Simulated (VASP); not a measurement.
# Gap, carriers and strain in TlBr (Fm-3m), part 5 of 8

Aim: the gap of TlBr, the masses at its band edges and their response to strain. The start is a computed cell from the Materials Project.

VASP 6.6.1, plane waves and PAW; the level of theory is named at each step.

So far, least gap on mesh and path (eV): step 3 (bands on a dense mesh, LDA) 1.93; step 5 (bands with spin-orbit coupling, LDA, spin-orbit coupling) 1.75.

## Step 7: Dielectric tensor, Born charges and zone-centre modes (continued)

Level of this step: LDA; plane waves and PAW (Tl_d, Br) (VASP).

Born effective charge (e), principal values of the symmetric part by kind of site:

| atom | atoms with these values | low | middle | high | mean |
| --- | --- | --- | --- | --- | --- |
| Tl1 | 1 | 1.90 | 1.90 | 1.90 | 1.90 |
| Br2 | 1 | -1.90 | -1.90 | -1.90 | -1.90 |

In full for Br2:

```
-1.90  0.00  0.00
 0.00 -1.90  0.00
 0.00  0.00 -1.90
```

Lines of the infrared spectrum (strongest = 100):

| position (cm⁻¹) | lines merged | squared mode dipole, relative |
| --- | --- | --- |
| 40 | 3 | 100 |

Transverse limit, no LO-TO splitting. Modes at Γ, with each element's share of the kinetic energy:

| mode | frequency (cm⁻¹) | symmetry | IR | Tl % | Br % |
| --- | --- | --- | --- | --- | --- |
| 1 | -0.2 | acoustic | 2.1e-6 | 71 | 29 |
| 2 | -0.2 | acoustic | 2.1e-6 | 71 | 29 |
| 3 | -0.2 | acoustic | 2.1e-6 | 71 | 29 |
| 4 | 39.9 | T1u | 0.063 | 29 | 71 |
| 5 | 39.9 | T1u | 0.063 | 29 | 71 |
| 6 | 39.9 | T1u | 0.063 | 29 | 71 |

Displacements in mode 6 (39.9 cm⁻¹), the largest set to 1:
```
Tl1  0.00  0.00 -0.40
Br2  0.00  0.00  1.00
```

## Step 8: Bands on the mesh of the strain series

The unstrained gap is taken on the mesh of the strained cells, so that mesh errors cancel.

Input file INCAR:

```
SYSTEM = TlBr
PREC = Accurate
ENCUT = 400
EDIFF = 1E-06
NELM = 100
ISMEAR = 0
SIGMA = 0.02
LREAL = .FALSE.
ALGO = Normal
GGA = CA
NBANDS = 22
LORBIT = 11
LWAVE = .FALSE.
LCHARG = .FALSE.
KPAR = 4
ISIF = 2
```

Input file POSCAR:

```
TlBr
1.0
    0.0000000000      3.3420420000      3.3420420000
    3.3420420000      0.0000000000      3.3420420000
    3.3420420000      3.3420420000      0.0000000000
Tl Br
1 1
Direct
    0.0000000000      0.0000000000      0.0000000000
    0.5000000000      0.5000000000      0.5000000000
```

Input file KPOINTS:

```
Automatic mesh
0
Gamma
8 8 8
0 0 0
```

Input file KPOINTS_OPT:

```
Line mode
16
Line-mode
Reciprocal
  0.00000000   0.00000000   0.00000000 GAMMA
  0.50000000   0.00000000   0.50000000 X

  0.50000000   0.00000000   0.50000000 X
  0.50000000   0.25000000   0.75000000 W

  0.50000000   0.25000000   0.75000000 W
  0.37500000   0.37500000   0.75000000 K

  0.37500000   0.37500000   0.75000000 K
  0.00000000   0.00000000   0.00000000 GAMMA

  0.00000000   0.00000000   0.00000000 GAMMA
  0.50000000   0.50000000   0.50000000 L

  0.50000000   0.50000000   0.50000000 L
  0.62500000   0.25000000   0.62500000 U

  0.62500000   0.25000000   0.62500000 U
  0.50000000   0.25000000   0.75000000 W

  0.50000000   0.25000000   0.75000000 W
  0.50000000   0.50000000   0.50000000 L

  0.50000000   0.50000000   0.50000000 L
  0.37500000   0.37500000   0.75000000 K

  0.62500000   0.25000000   0.62500000 U
  0.50000000   0.00000000   0.50000000 X
```

The projector-augmented-wave data sets are Tl_d and Br (LDA family, release 64).

Launch:

```console
> mpirun -np 4 vasp_std
```

The program printed:

```text
[... set-up lines as in an earlier step ...]
 entering main loop
       N       E                     dE             d eps       ncg     rms          rms(c)
DAV:   1     0.874239047092E+02    0.87424E+02   -0.79482E+03  1308   0.623E+02
DAV:   2    -0.286123506837E+01   -0.90285E+02   -0.87375E+02  1544   0.169E+02
DAV:   3    -0.664181062055E+01   -0.37806E+01   -0.37631E+01  1596   0.293E+01
DAV:   4    -0.666986691517E+01   -0.28056E-01   -0.28054E-01  1408   0.299E+00
DAV:   5    -0.667022811398E+01   -0.36120E-03   -0.36120E-03  1598   0.337E-01    0.275E+00
DAV:   6    -0.647031329901E+01    0.19991E+00   -0.28608E-01  1396   0.208E+00    0.158E+00
DAV:   7    -0.645324498121E+01    0.17068E-01   -0.83241E-02  1504   0.937E-01    0.845E-01
DAV:   8    -0.645239753633E+01    0.84744E-03   -0.13935E-02  1450   0.546E-01    0.248E-01
DAV:   9    -0.645162280011E+01    0.77474E-03   -0.20804E-03  1402   0.186E-01    0.761E-02
DAV:  10    -0.645167580995E+01   -0.53010E-04   -0.17723E-04  1498   0.531E-02    0.977E-03
DAV:  11    -0.645167700896E+01   -0.11990E-05   -0.45529E-06  1492   0.907E-03    0.958E-03
DAV:  12    -0.645167727811E+01   -0.26914E-06   -0.72357E-07  1232   0.392E-03
   1 F= -.64516773E+01 E0= -.64516773E+01  d E =-.437507E-22
 Start KPOINTS_OPT (optional k-point list driver)
k-point batch [1-29\160]
       N       E                     dE             ncg
DAV:   1    -0.105659640845E+04   -0.12379E+05     1324
DAV:   2    -0.353194429063E+04   -0.24753E+04     1570
DAV:   3    -0.362901356542E+04   -0.97069E+02     1594
DAV:   4    -0.362974618395E+04   -0.73262E+00     1412
DAV:   5    -0.362975611065E+04   -0.99267E-02     1616
DAV:   6    -0.362975634117E+04   -0.23052E-03     1480
DAV:   7    -0.362975634805E+04   -0.68797E-05     1608
DAV:   8    -0.362975634822E+04   -0.16870E-06     1020
[...]
k-point batch [146-160\160]
       N       E                     dE             ncg
DAV:   1     0.629305280669E+04   -0.90818E+04      724
DAV:   2     0.511074161649E+04   -0.11823E+04      804
DAV:   3     0.506586527126E+04   -0.44876E+02      826
DAV:   4     0.506552889270E+04   -0.33638E+00      716
DAV:   5     0.506552424142E+04   -0.46513E-02      902
DAV:   6     0.506552414614E+04   -0.95278E-04      736
DAV:   7     0.506552414326E+04   -0.28781E-05      908
DAV:   8     0.506552414319E+04   -0.71864E-07      506
```

Wall time 38 s (4 MPI ranks of AMD EPYC 7R43, shared host); peak memory 0.62 GiB; 2.5 min of CPU time.

OUTCAR, selected parts (step 8):

```text
   k-points           NKPTS =     29   k-points in BZ     NKDIM =     29   number of bands    NBANDS=     22

   NELECT =      20.0000    total number of electrons

 E-fermi :   1.2518

 k-point     2 :       0.1250    0.0000    0.0000
  band No.  band energies     occupation
    ...
      6      -8.8505      2.00000
      7      -3.3498      2.00000
      8      -0.4563      2.00000
      9      -0.4563      2.00000
     10      -0.2450      2.00000
     11       6.0768      0.00000
     12       6.6860      0.00000
     13       6.6860      0.00000
     14       8.8577      0.00000
     15       9.3726      0.00000
    ...

  Total       -1.1048531     -1.1048531     -1.1048531      0.0000000      0.0000000      0.0000000
  in kB      -23.7109748    -23.7109748    -23.7109748      0.0000000      0.0000000      0.0000000
  external PRESSURE =     -23.7109748 kB  Pullay stress =       0.0000000 kB

 POSITION                                       TOTAL-FORCE (eV/Angst)
 -----------------------------------------------------------------------------------
      0.00000      0.00000      0.00000        -0.000000      0.000000      0.000000
      3.34204      3.34204      3.34204         0.000000     -0.000000     -0.000000
 -----------------------------------------------------------------------------------
    total drift:                                0.000000     -0.000000     -0.000000

  FREE ENERGIE OF THE ION-ELECTRON SYSTEM (eV)
  ---------------------------------------------------
  free  energy   TOTEN  =        -6.4516772781 eV

  energy  without entropy=       -6.4516772781  energy(sigma->0) =       -6.45167728

[... 10 parts as in an earlier step ...]

[... 6 further parts left out ...]
```

This step gave:

```yaml
scf_cycles: 12
bands: 22
irreducible_k_points: 29
free_energy_toten: -6.452 eV
fermi_energy: 1.252 eV
pressure: -2.371 GPa
least_gap_on_mesh_and_path: 1.930 eV
least_direct_gap_on_mesh_and_path: 1.930 eV
```

The electronic bands at the labelled points (eV, zero at the valence-band top; v1 is the highest filled band, c1 the lowest empty one):

| point | v4 | v3 | v2 | v1 | c1 | c2 | c3 | c4 |
| --- | --- | --- | --- | --- | --- | --- | --- | --- |
| Γ | -4.30 | -1.60 | -1.60 | -1.60 | 6.02 | 6.02 | 6.02 | 7.96 |
| 0.47 of the way | -4.64 | -1.84 | -1.84 | -0.95 | 3.46 | 5.58 | 5.58 | 6.44 |
| X | -3.97 | -3.01 | -2.15 | -2.15 | 5.03 | 5.62 | 5.78 | 5.78 |
| 0.53 of the way | -4.28 | -2.88 | -2.30 | -1.43 | 4.59 | 4.95 | 5.00 | 7.07 |
| W | -4.45 | -2.60 | -2.60 | -0.83 | 3.70 | 4.86 | 4.86 | 8.76 |
| 0.47 of the way | -4.48 | -2.72 | -2.29 | -1.01 | 3.82 | 4.88 | 4.88 | 7.83 |
| K | -4.51 | -2.78 | -1.89 | -1.36 | 3.95 | 4.89 | 4.98 | 7.24 |
| 0.47 of the way | -4.88 | -2.02 | -1.41 | -0.49 | 2.89 | 4.31 | 4.94 | 8.60 |
| Γ | -4.30 | -1.60 | -1.60 | -1.60 | 6.02 | 6.02 | 6.02 | 7.96 |
| 0.47 of the way | -4.77 | -1.53 | -1.53 | -0.92 | 3.69 | 4.88 | 4.88 | 7.67 |
| L | -5.21 | -1.44 | -1.44 | 0.00 | 1.93 | 3.99 | 3.99 | 8.62 |
| 0.47 of the way | -5.02 | -1.98 | -1.59 | -0.54 | 2.64 | 4.30 | 4.46 | 8.54 |
| U | -4.51 | -2.78 | -1.89 | -1.36 | 3.95 | 4.89 | 4.98 | 7.24 |
| 0.47 of the way | -4.49 | -2.74 | -2.23 | -1.06 | 3.85 | 4.88 | 4.89 | 7.71 |
| W | -4.45 | -2.60 | -2.60 | -0.83 | 3.70 | 4.86 | 4.86 | 8.76 |
| 0.47 of the way | -4.88 | -2.16 | -1.88 | -0.66 | 2.96 | 4.51 | 4.62 | 8.73 |
| L | -5.21 | -1.44 | -1.44 | 0.00 | 1.93 | 3.99 | 3.99 | 8.62 |
| 0.47 of the way | -5.02 | -1.98 | -1.59 | -0.54 | 2.64 | 4.30 | 4.46 | 8.54 |
| K | -4.51 | -2.78 | -1.89 | -1.36 | 3.95 | 4.89 | 4.98 | 7.24 |
| jump to U | -4.51 | -2.78 | -1.89 | -1.36 | 3.95 | 4.89 | 4.98 | 7.24 |
| 0.53 of the way | -4.14 | -2.96 | -2.09 | -1.92 | 4.97 | 5.00 | 5.56 | 6.31 |
| X | -3.97 | -3.01 | -2.15 | -2.15 | 5.03 | 5.62 | 5.78 | 5.78 |

Of the projections kept (Tl, Br), the largest for each band there; the rest of the weight can lie on other orbitals:

| point | v4 | v3 | v2 | v1 | c1 | c2 | c3 | c4 |
| --- | --- | --- | --- | --- | --- | --- | --- | --- |
| Γ | Tl 0.89 | Br 0.97 | Br 0.97 | Br 0.97 | Tl 0.90 | Tl 0.90 | Tl 0.90 | Br 0.57 |
| X | Tl 0.98 | Br 0.88 | Br 0.93 | Br 0.93 | Br 0.61 | Tl 0.54 | Tl 0.67 | Tl 0.67 |
| W | Tl 0.87 | Br 0.90 | Br 0.90 | Br 0.78 | Tl 0.88 | Br 0.56 | Br 0.56 | Tl 0.72 |
| K | Tl 0.85 | Br 0.89 | Br 0.94 | Br 0.69 | Tl 0.60 | Br 0.59 | Tl 0.73 | Tl 0.69 |
| Γ | Tl 0.89 | Br 0.97 | Br 0.97 | Br 0.97 | Tl 0.90 | Tl 0.90 | Tl 0.90 | Br 0.57 |
| L | Tl 0.77 | Br 0.97 | Br 0.97 | Br 0.63 | Tl 0.78 | Tl 0.91 | Tl 0.91 | Br 0.58 |

The electronic bands as a text plot (rows in eV, shown from -5.2 to 7.9 only):

```
    7.7 |++         +  + +      ++ ++++       + +           ++
    7.1 |  +            +                      +              +
    6.6 |   +      +                                           +
    6.0 |++  ++++++              +++                            +
    5.5 |  ++++++++           +++  ++                         +++
    4.9 | +     +++++++++++++++++   +++      ++++++++       +++++
    4.4 |  +   +    +     ++++         ++  +++       +++ ++++ +
    3.8 |   + +      +++++     +     +   +++  +++++    +++   +
    3.3 |    +            +   +       +      +     ++       +
    2.7 |                  +++         +    +        +     +
    2.2 |                               ++++          +++++
    1.6 |
    1.1 |
    0.5 |
    0.0 |                               ****           ***
   -0.6 |                  ****       **    *     *****   **
   -1.1 | *****     *******    **   **       *****          **
   -1.7 |*****     *     ***********************     ***********
   -2.2 |     *******  **  ***              **  ** ***     ** ***
   -2.7 |       ***********                   ******         ****
   -3.3 |
   -3.8 |        **                                             *
   -4.4 |********  *******     ******         ******         ***
   -4.9 |                 *****      *********      *********
         Γ       X    W  K        Γ      L     U  W     L   K|U X
```

The path shows a direct gap of 1.93 eV (valence top at L, conduction bottom at L).

## Step 9: Strained cell, atoms relaxed, strain hydrostatic -0.5 %

Strain can move atoms inside the cell where symmetry leaves them free, so a relaxation comes before the gap is read.

Edit INCAR of step 8 so:

```diff
@@ -10,3 +10,3 @@
 GGA = CA
-NBANDS = 22
+NBANDS = 16
 LORBIT = 11
@@ -15,2 +15,5 @@
 KPAR = 4
+IBRION = 2
+NSW = 30
 ISIF = 2
+EDIFFG = -0.003
```

Input file POSCAR:

```
TlBr
1.0
    0.0000000000      3.3253317900      3.3253317900
    3.3253317900      0.0000000000      3.3253317900
    3.3253317900      3.3253317900      0.0000000000
Tl Br
1 1
Direct
    0.0000000000      0.0000000000      0.0000000000
    0.5000000000      0.5000000000      0.5000000000
```

KPOINTS is that of step 8.

Launch:

```console
> mpirun -np 4 vasp_std
```

The program printed:

```text
[... set-up lines as in an earlier step ...]
 entering main loop
       N       E                     dE             d eps       ncg     rms          rms(c)
DAV:   1     0.823431314543E+02    0.82343E+02   -0.83899E+03   984   0.855E+02
DAV:   2    -0.329596295474E+01   -0.85639E+02   -0.83411E+02  1152   0.198E+02
DAV:   3    -0.665426674125E+01   -0.33583E+01   -0.33518E+01  1096   0.354E+01
DAV:   4    -0.667609549759E+01   -0.21829E-01   -0.21828E-01  1280   0.332E+00
DAV:   5    -0.667633217746E+01   -0.23668E-03   -0.23668E-03  1120   0.326E-01    0.284E+00
DAV:   6    -0.648475277675E+01    0.19158E+00   -0.38819E-01  1048   0.282E+00    0.169E+00
DAV:   7    -0.646804044880E+01    0.16712E-01   -0.90277E-02  1096   0.123E+00    0.825E-01
DAV:   8    -0.646718305101E+01    0.85740E-03   -0.11125E-02  1144   0.664E-01    0.149E-01
DAV:   9    -0.646689322194E+01    0.28983E-03   -0.15278E-03  1104   0.198E-01    0.573E-02
DAV:  10    -0.646693966092E+01   -0.46439E-04   -0.10832E-04  1104   0.558E-02    0.999E-03
DAV:  11    -0.646694201503E+01   -0.23541E-05   -0.40750E-06  1280   0.108E-02    0.787E-03
DAV:  12    -0.646694203718E+01   -0.22147E-07   -0.11654E-06   848   0.827E-03
   1 F= -.64669420E+01 E0= -.64669420E+01  d E =-.646694E+01
 curvature:   0.00 expect dE= 0.000E+00 dE for cont linesearch  0.000E+00
 trial: gam= 0.00000 g(F)=  0.209E-63 g(S)=  0.000E+00 ort = 0.000E+00 (trialstep = 0.100E+01)
 search vector abs. value=  0.100E-09
 reached required accuracy - stopping structural energy minimisation
```

Elapsed: 8.4 s, on 4 MPI ranks; peak memory 0.53 GiB; 30 s of CPU time.

OUTCAR, selected parts (step 9):

```text
   ENCUT  =  400.0 eV  29.40 Ry    5.42 a.u.   7.67  7.67  7.67*2*pi/ulx,y,z

   NELECT =      20.0000    total number of electrons

 E-fermi :   1.4182

 k-point     1 :       0.0000    0.0000    0.0000
  band No.  band energies     occupation
    ...
      6      -8.7292      2.00000
      7      -3.0571      2.00000
      8      -0.3975      2.00000
      9      -0.3975      2.00000
     10      -0.3975      2.00000
     11       7.3207      0.00000
     12       7.3207      0.00000
     13       7.3207      0.00000
     14       9.2075      0.00000
     15       9.2075      0.00000
    ...

  Total       -0.9891698     -0.9891698     -0.9891698      0.0000000      0.0000000     -0.0000000
  in kB      -21.5499603    -21.5499603    -21.5499603      0.0000000      0.0000000     -0.0000000
  external PRESSURE =     -21.5499603 kB  Pullay stress =       0.0000000 kB

 POSITION                                       TOTAL-FORCE (eV/Angst)
 -----------------------------------------------------------------------------------
      0.00000      0.00000      0.00000         0.000000      0.000000     -0.000000
      3.32533      3.32533      3.32533        -0.000000     -0.000000      0.000000
 -----------------------------------------------------------------------------------
    total drift:                                0.000000     -0.000000     -0.000000

  FREE ENERGIE OF THE ION-ELECTRON SYSTEM (eV)
  ---------------------------------------------------
  free  energy   TOTEN  =        -6.4669420372 eV

  energy  without entropy=       -6.4669420372  energy(sigma->0) =       -6.46694204

[... 5 parts as in an earlier step ...]

[... 12 further parts left out ...]
```

CONTCAR:

```
TlBr
   1.00000000000000
     0.0000000000000000    3.3253317899999999    3.3253317899999999
     3.3253317899999999    0.0000000000000000    3.3253317899999999
     3.3253317899999999    3.3253317899999999    0.0000000000000000
  Tl              Br
     1     1
Direct
     0.0000000000000000    0.0000000000000000    0.0000000000000000
     0.5000000000000000    0.5000000000000000    0.5000000000000000
```

The forces vanish from the start, and no atom moves.

This step gave:

- bands: 16
- free energy (TOTEN): -6.467 eV
- Fermi energy: 1.418 eV
- pressure: -2.155 GPa
- gap on the k-mesh: 1.878 eV
- least direct gap on the k-mesh: 1.878 eV

(Continued in part 6 of 8.)

[Lines on the potential files, build, host, timing and source positions are cut from VASP's logs without a mark.]

[Logs are printed without paths, hosts, clocks, repeated set-up lines and the standing remarks that a program may print on its own settings, such as how far it seeks lower states.]

[Hosts, paths, dates, database ids (printed as entryN), source tags and the programs' standing remarks are cut or masked in the printed files.]

[In band tables of VASP the shares of atoms and orbitals are scaled to a sum of 1 inside the atoms' spheres.]

[Gaps and slopes under strain along one axis are those of the sampled path and mesh points; where strain splits equal valleys, another of them can be the edge.]
